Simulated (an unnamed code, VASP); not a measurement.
# Co3O4 in two plane-wave programs

Aim: how closely do two programs agree when they are given the same cell, functional and k mesh? The cell is taken from a series of runs on this material, whose earlier steps may have relaxed, scaled, displaced or heated it; both programs get it as it stands.

Calculated with the unnamed code; plane waves, with VASP 6.6.1 beside it; LDA.

In doubt: warnings of the run leave room for a lower electronic state, so energies may not be the lowest and differences between runs may mislead.

**1. Starting point**

It takes space group Fd-3m (No. 227, cubic). Conventional cell: a = 8.065 Å, b = 8.065 Å, c = 8.065 Å, α = 90.00°, β = 90.00°, γ = 90.00°. Nearest to Co lie 6 O at 1.92 Å. Nearest to Co lie 4 O at 1.93 Å. Nearest to O lie 4 Co at 1.92 to 1.93 Å. Farther neighbours and most contacts between anions are not listed.

**2. The unnamed code: relaxation of cell and atoms, LDA**

The unnamed code runs on its default PAW (the set named soft_2) files.

The relaxed volume is the usual yardstick between codes: in a stiff, nearly cubic crystal its relative difference is about their pressure difference at one cell divided by the bulk modulus.

Contents of input.yaml:

```yaml
crystal:
  lattice:
    - [0.0, 4.0325, 4.0325]
    - [4.0325, 0.0, 4.0325]
    - [4.0325, 4.0325, 0.0]
  atoms:
    - { symbol: Co, position: [0.625, 0.625, 0.625], spin: 1.0 }
    - { symbol: Co, position: [0.125, 0.625, 0.625], spin: 1.0 }
    - { symbol: Co, position: [0.625, 0.625, 0.125], spin: 1.0 }
    - { symbol: Co, position: [0.625, 0.125, 0.625], spin: 1.0 }
    - { symbol: Co, position: [0.0, 0.0, 0.0], spin: 1.0 }
    - { symbol: Co, position: [0.25, 0.25, 0.25], spin: 1.0 }
    - { symbol: O, position: [0.388, 0.388, 0.388] }
    - { symbol: O, position: [0.414, 0.862, 0.862] }
    - { symbol: O, position: [0.388, 0.388, 0.836] }
    - { symbol: O, position: [0.862, 0.414, 0.862] }
    - { symbol: O, position: [0.836, 0.388, 0.388] }
    - { symbol: O, position: [0.862, 0.862, 0.862] }
    - { symbol: O, position: [0.388, 0.836, 0.388] }
    - { symbol: O, position: [0.862, 0.862, 0.414] }
magnetization:
  spin_polarized: true
kpoints:
  mp_grid: { grid: [7, 7, 7] }
scf:
  occupations: { method: fermi_dirac, width: 0.1 }
hamiltonian:
  xc: lda
  pseudopotentials: { kind: paw }
output:
  forces: true
  stress: true
relax:
  f_tol: 0.01
  max_steps: 60
  cell: {}
```

Started as:

```
$ dft run input.yaml --threads 4 --pin off --max-ram 8192MiB --backend cpu --events-out ev --progress --plain --runs-dir out
```

Numbers of over 12 decimals in the logs are rounded to 6 here.

Log:

```text
Engine: dft, aarch64-unknown-linux-gnu
Pseudopotentials: kind: paw
Pseudopotential: Co, paw, valence charge 17, recommended cutoff 420 eV (normal), Co.paw
Pseudopotential: O, paw, valence charge 6, recommended cutoff 420 eV (normal), O.paw
Functional definition: SPW92
  exchange = slater_x
  correlation = pw_c
Crystal: 14 atoms, lattice volume = 131.145 Å³
Basis set: ecut = 420 eV, 2637 PW (Γ)
Bands: 94, of which v1, the nominal top of the filled ones, is band 75 counted from 1 (74 counted from 0)
Symmetry: 48 space group operations
Space group: Fd-3m (ITA 227), of the structure as read, at distance tolerance 5.1e-5 Å
Magnetic group: BNS 227.128 (UNI 1630), of the structure as read, at distance tolerance 5.1e-5 Å
k-points: 20 of 343
Non-local potential: Co, projectors of the file, l = 0: 3, l = 1: 2, l = 2: 3, l = 3: 1
Non-local potential: O, projectors of the file, l = 0: 2, l = 1: 2, l = 2: 1
PAW form: soft (Blöchl's): semilocal exchange-correlation on the pseudo side does not see the compensation charge
PAW frozen core: Co, regenerated for the run's functional, and the local potential with it (the file was generated under x = pbe(κ = 0.804, μ = 0.219515), c = pbe(β = 0.066725))
PAW frozen core: O, regenerated for the run's functional, and the local potential with it (the file was generated under x = pbe(κ = 0.804, μ = 0.219515), c = pbe(β = 0.066725))
PAW one-centre angular grid: Co, 590 points (default); XC on 64 Gauss nodes
PAW one-centre angular grid: O, 110 points (default); XC on 64 Gauss nodes
Initial density: superposition of atomic densities (chi_scale 0.1, normalization cell, long waves kept (reshape's long-wave potential 0.03 eV rms))
Starting moments: Σ|m| = 6 μB on 6 of 14 sites
Initial wavefunctions: pseudopotential atomic-orbital guess
Functional: x = slater, c = lda
SCF iter   1: F=—  HF=-34803.347192 eV  |F-HF|=—  |Δ(HF+E_count)|=         —  Δρ=9.86e-2 (↑9.86e-2 ↓8.78e-2)  dr2=3.05e1  dr2_m=8.57e-1  M=5.521 μB ∫|m|=5.590 μB  β_m=0.30  ethr=3.10e-3  ⟨swp⟩=5.9  Hψ=12445  notcnv=0  defer=31
Mixer restart at iter 1: flushing history
preconditioner: auto → Kerker (q_TF=auto, 2.790 Å⁻¹)  [metal: Δε(μ)=0.020 eV  Ē_g=10.098 eV  σ=0.100 eV  W_gap=0.05  n_scr=58 (ndim 8)  ℏωp=32.7 eV  f_vac=0.000  D(μ)=11.16/eV (n_scr^D=136)]
spin=Collinear: Kerker preconditioning applied to the charge; magnetization (m = ρ↑ − ρ↓) channel mixes plain (no charge-response kernel on spin).
SCF iter   2: F=—  HF=-34808.703798 eV  |F-HF|=—  |Δ(HF+E_count)|=    5.36e0  Δρ=5.10e-2 (↑4.42e-2 ↓5.10e-2)  dr2=5.95e0  dr2_m=7.81e-1  M=5.510 μB ∫|m|=5.550 μB  β_m=0.40  ethr=3.10e-3  ⟨swp⟩=3.0  Hψ=8143  notcnv=0  defer=148
SCF iter   3: F=—  HF=-34811.737648 eV  |F-HF|=—  |Δ(HF+E_count)|=    3.03e0  Δρ=3.33e-2 (↑3.33e-2 ↓3.33e-2)  dr2=1.99e0  dr2_m=7.65e-1  M=5.530 μB ∫|m|=5.549 μB  β_m=0.57  ethr=3.10e-3  ⟨swp⟩=2.1  Hψ=5679  notcnv=0  defer=143
SCF iter   4: F=—  HF=-34812.715334 eV  |F-HF|=—  |Δ(HF+E_count)|=   9.78e-1  Δρ=3.96e-2 (↑1.13e-2 ↓3.96e-2)  dr2=1.76e0  dr2_m=5.36e-1  M=5.629 μB ∫|m|=5.647 μB  β_m=0.79  ethr=1.32e-3  ⟨swp⟩=3.2  Hψ=6679  notcnv=0  defer=147
SCF iter   5: F=—  HF=-34813.148782 eV  |F-HF|=—  |Δ(HF+E_count)|=   4.33e-1  Δρ=3.70e-2 (↑3.70e-2 ↓2.58e-2)  dr2=2.62e0  dr2_m=2.37e-1  M=5.835 μB ∫|m|=5.856 μB  β_m=0.72  ethr=1.17e-3  ⟨swp⟩=3.0  Hψ=8171  notcnv=0  defer=145
SCF iter   6: F=—  HF=-34813.029302 eV  |F-HF|=—  |Δ(HF+E_count)|=   1.19e-1  Δρ=1.06e-2 (↑1.06e-2 ↓8.45e-3)  dr2=1.62e-1  dr2_m=4.27e-3  M=5.856 μB ∫|m|=5.924 μB  β_m=0.86  ethr=1.17e-3  ⟨swp⟩=3.0  Hψ=8139  notcnv=0  defer=146
SCF iter   7: F=—  HF=-34813.106426 eV  |F-HF|=—  |Δ(HF+E_count)|=         —  Δρ=5.69e-3 (↑5.69e-3 ↓4.79e-3)  dr2=8.08e-2  dr2_m=3.38e-3  M=5.797 μB ∫|m|=5.857 μB  β_m=0.86  ethr=1.08e-4  ⟨swp⟩=2.0  Hψ=7529  notcnv=0  defer=146
Mixer restart at iter 7: flushing history
SCF iter   8: F=—  HF=-34813.121404 eV  |F-HF|=—  |Δ(HF+E_count)|=         —  Δρ=7.50e-3 (↑4.08e-3 ↓7.50e-3)  dr2=8.64e-2  dr2_m=5.84e-3  M=5.813 μB ∫|m|=5.892 μB  β_m=0.86  ethr=5.38e-5  ⟨swp⟩=2.0  Hψ=7294  notcnv=0  defer=146
[...]
SCF 6 converged in 8 iterations: F = -34813.520301 eV  dr2 = 8.65e-7
relax step   6: F+E_penalty+E_count = -34813.52030062 eV  Δ(F+E_penalty+E_count) = -2.979e-3 eV  max|allowed force component| = 1.252e-3 eV/Å  Δτ_max = 0.0008 Å  P = +0.010 GPa  Ω = 122.809 Å³  energy of the carried Pulay correction = +2.364e-3 eV  (8 SCF iters, dr2 threshold 9.73e-7 eV, accepted)
iter 1 solved again at ethr=5.25e-8 eV; its pass at ethr=3.10e-3 eV (dr2=7.87e-5 eV) is discarded
SCF iter   1: F=—  HF=-34813.516747 eV  |F-HF|=—  |Δ(HF+E_count)|=         —  Δρ=4.83e-5 (↑4.17e-5 ↓4.83e-5)  dr2=4.20e-6  dr2_m=2.80e-7  M=5.726 μB ∫|m|=5.767 μB  β_m=0.65  ethr=5.25e-8  ⟨swp⟩=3.8  Hψ=24509  notcnv=0
preconditioner: auto → Kerker (q_TF=auto, 2.083 Å⁻¹)  [metal: Δε(μ)=0.012 eV  Ē_g=10.891 eV  σ=0.100 eV  W_gap=0.03  n_scr=14 (ndim 8)  ℏωp=33.8 eV  f_vac=0.014  D(μ)=7.24/eV (n_scr^D=64)]
spin=Collinear: Kerker preconditioning applied to the charge; magnetization (m = ρ↑ − ρ↓) channel mixes plain (no charge-response kernel on spin).
[...]
SCF iter   6: F=—  HF=-34813.516754 eV  |F-HF|=—  |Δ(HF+E_count)|=   7.80e-8  Δρ=9.98e-7 (↑9.98e-7 ↓9.50e-7)  dr2=1.69e-9  dr2_m=5.87e-11  M=5.727 μB ∫|m|=5.767 μB  β_m=0.90  ethr=1.17e-11  ⟨swp⟩=2.8  Hψ=7366  notcnv=0
SCF iter   7: F=—  HF=-34813.516754 eV  |F-HF|=—  |Δ(HF+E_count)|=  5.02e-10  Δρ=5.95e-7 (↑4.23e-7 ↓5.95e-7)  dr2=8.22e-10  dr2_m=2.31e-11  M=5.727 μB ∫|m|=5.767 μB  β_m=0.88  ethr=1.12e-12  ⟨swp⟩=2.0  Hψ=6739  notcnv=0
SCF iter   8: F=—  HF=-34813.516754 eV  |F-HF|=—  |Δ(HF+E_count)|=  6.18e-10  Δρ=2.28e-7 (↑2.28e-7 ↓1.41e-7)  dr2=7.71e-11  dr2_m=6.32e-12  M=5.727 μB ∫|m|=5.767 μB  β_m=0.66  ethr=1.00e-12  ⟨swp⟩=2.0  Hψ=6153  notcnv=0
SCF iter   9: F=-34813.516754 eV  HF=-34813.516754 eV  |F-HF|=2.18e-11  |Δ(HF+E_count)|=  2.18e-11  Δρ=9.17e-8 (↑6.85e-8 ↓9.17e-8)  dr2=1.91e-11  dr2_m=1.34e-12  M=5.727 μB ∫|m|=5.767 μB  ethr=1.00e-12  ⟨swp⟩=3.0  Hψ=12165  notcnv=0
SCF 7 converged in 9 iterations: F = -34813.516754 eV  dr2 = 1.91e-11
relax step   7: F+E_penalty+E_count = -34813.51675389 eV  Δ(F+E_penalty+E_count) = +3.547e-3 eV  max|allowed force component| = 1.234e-3 eV/Å  Δτ_max = 0.0000 Å  P = -0.011 GPa  Ω = 122.809 Å³  stress off target by 1.09e-2 GPa  SCF on the basis re-selected at this cell (its energy is not comparable with the rows above)  (9 SCF iters)
basis re-selected at this cell: Δ(F+E_penalty+E_count) = +3.547e-3 eV, ΔP = -0.021 GPa vs the last step (what re-selecting the basis moved, of the pressure what is left beyond the Pulay correction that the steps carried, after the strain that the cell walked since its last selection, with what the two solves' SCF thresholds leave and, on support functions, any second-order correction that the steps lacked; it is no m [...]
WARN: an SCF from ferrimagnetic starting moments (1.00, 1.00, 1.00, 1.00, -2.10, 2.10, 0.00, 0.00, 0.00, 0.00, 0.00, 0.00, 0.00, 0.00 Bohr magnetons, atom by atom) was not made, by what the run has read of turns of its moments that order reads lower: the deck asks for what bars it, or types moments that do (magnetization.spin_polarized, in the input reference, names some of the keys), or the run goes by scf.lower_state_search: light, the default, which as a rule tries one only behind a close that has lost an order of both signs, or on which an open d or half-filled 4f shell of a PAW file has lost a moment that was set nearer to Hund's than to what is left; [rest of the remark cut]
SCF converged after 9 iterations
Magnetization: 5.7267 μB (77.8633 up, 72.1367 down)
Absolute magnetization: 5.8096 μB (∫|ρ↑−ρ↓|, with the PAW one-centre terms)
Spin contamination: 0.2438 ħ² per cell (⟨S²⟩ above its minimum at these occupations)
Per-site moments (μB) at R_I (Å): [(0.099850, 0.777266), (0.099850, 0.777266), (0.099850, 0.777266), (0.099850, 0.777266), (1.977194, 0.771051), (1.977194, 0.771051), (0.090741, 0.771051), (0.090741, 0.771051), (0.090741, 0.771051), (0.090741, 0.771051), (0.090741, 0.771051), (0.090741, 0.771051), (0.090741, 0.771051), (0.090741, 0.771051)]
Free energy (F): -34813.516754 eV
Harris-Foulkes:  -34813.516754 eV  (|F-HF|=2.18e-11)
Internal energy: -34813.260468 eV  (E = F + TS)
E sigma→0 (E₀):  -34813.388611 eV
Entropy (-TS):   -0.256286 eV (-18.306 meV/atom)
Fermi energy:    13.673351 eV
--- Per-component energies (eV) ---
  E_band       = -1840.428924
  E_kinetic    = 4100.773724
  E_local      = -22488.237209  (includes V_loc(G=0)·N_el)
  E_nonlocal   = 3177.966839
  E_hartree    = 9272.835946
  E_xc         = -1518.127923
  E_vxc        = -1963.733596  (∫ρ·V_xc dr)
  E_paw        = -9885.996404  (= ΣΔE_a)
  E_vpaw       = -3212.890094  (= ΣTr[D̂ρ^β])
  E_aug_tail   = 0.018950  (compensation charges beyond the density's cutoff)
  E_ewald      = -17475.779267
  E_core_change = 3.284876  (= ΣΔE_core)
  E_smearing   = -0.256286  (= −TS)
  E_closure    = 0.000000  (closes the sum)
  Σ components = -34813.516754   (vs F -34813.516754, Δ=0.00e0)
--- Forces (eV/Å), atoms counted from 1 ---
  atom   1  Co     0.00000000    -0.00000000    -0.00000000
  atom   2  Co     0.00000000    -0.00000000     0.00000000
  atom   3  Co     0.00000000    -0.00000000     0.00000000
  atom   4  Co     0.00000000    -0.00000000    -0.00000000
  atom   5  Co    -0.00000000    -0.00000000    -0.00000000
  atom   6  Co     0.00000000     0.00000000     0.00000000
  atom   7  O     -0.00123417    -0.00123417    -0.00123417
  atom   8  O      0.00123417    -0.00123417    -0.00123417
  atom   9  O      0.00123417     0.00123417    -0.00123417
  atom  10  O     -0.00123417     0.00123417    -0.00123417
  atom  11  O     -0.00123417     0.00123417     0.00123417
  atom  12  O      0.00123417     0.00123417     0.00123417
  atom  13  O      0.00123417    -0.00123417     0.00123417
  atom  14  O     -0.00123417    -0.00123417     0.00123417
  max |Σ_I F_I| component: 2.65e-17 eV/Å
--- Stress (GPa, compression-positive) ---
       -0.010869      -0.000000      -0.000000
       -0.000000      -0.010869      -0.000000
       -0.000000      -0.000000      -0.010869
  P = ⅓ Tr σ = -0.0109 GPa (-0.109 kbar)
--- Relaxed structure (5 steps of the walk, 5 accepted, 2 SCFs on fresh bases) ---
  F+E_penalty+E_count = -34813.51675389 eV   max|allowed force component| = 1.234e-3 eV/Å   (the final SCF, on the basis selected at the relaxed cell)
  cell:  # Å, volume = 122.8095 Å³
    - [0, 3.945185, 3.945185]
    - [3.945185, 0, 3.945185]
    - [3.945185, 3.945185, 0]
  atoms:
    - { symbol: Co, position: [0.625, 0.625, 0.625] }
    - { symbol: Co, position: [0.125000, 0.625, 0.625] }
    - { symbol: Co, position: [0.625, 0.625, 0.125000] }
    - { symbol: Co, position: [0.625, 0.125000, 0.625] }
    - { symbol: Co, position: [1.5435789498454027e-19, 0, -1.0922681526899826e-19] }
    - { symbol: Co, position: [0.25, 0.25, 0.25] }
    - { symbol: O, position: [0.386773, 0.386773, 0.386773] }
    - { symbol: O, position: [0.410320, 0.863227, 0.863227] }
    - { symbol: O, position: [0.386773, 0.386773, 0.839680] }
    - { symbol: O, position: [0.863227, 0.410320, 0.863227] }
    - { symbol: O, position: [0.839680, 0.386773, 0.386773] }
    - { symbol: O, position: [0.863227, 0.863227, 0.863227] }
    - { symbol: O, position: [0.386773, 0.839680, 0.386773] }
    - { symbol: O, position: [0.863227, 0.863227, 0.410320] }
```

Wall time 99 s (4 threads of Arm Neoverse V1, shared host); peak memory 0.82 GiB.

[end of part 1 of 2]

[Lines on the potential files, build, host, timing and source positions are cut from VASP's logs without a mark.]

[Logs are printed without paths, hosts, clocks, repeated set-up lines and the standing remarks that a program may print on its own settings, such as how far it seeks lower states.]

[Hosts, paths, dates, database ids (printed as entryN), source tags and the programs' standing remarks are cut or masked in the printed files.]

[VASP runs that did not converge can be left out without a line of their own.]
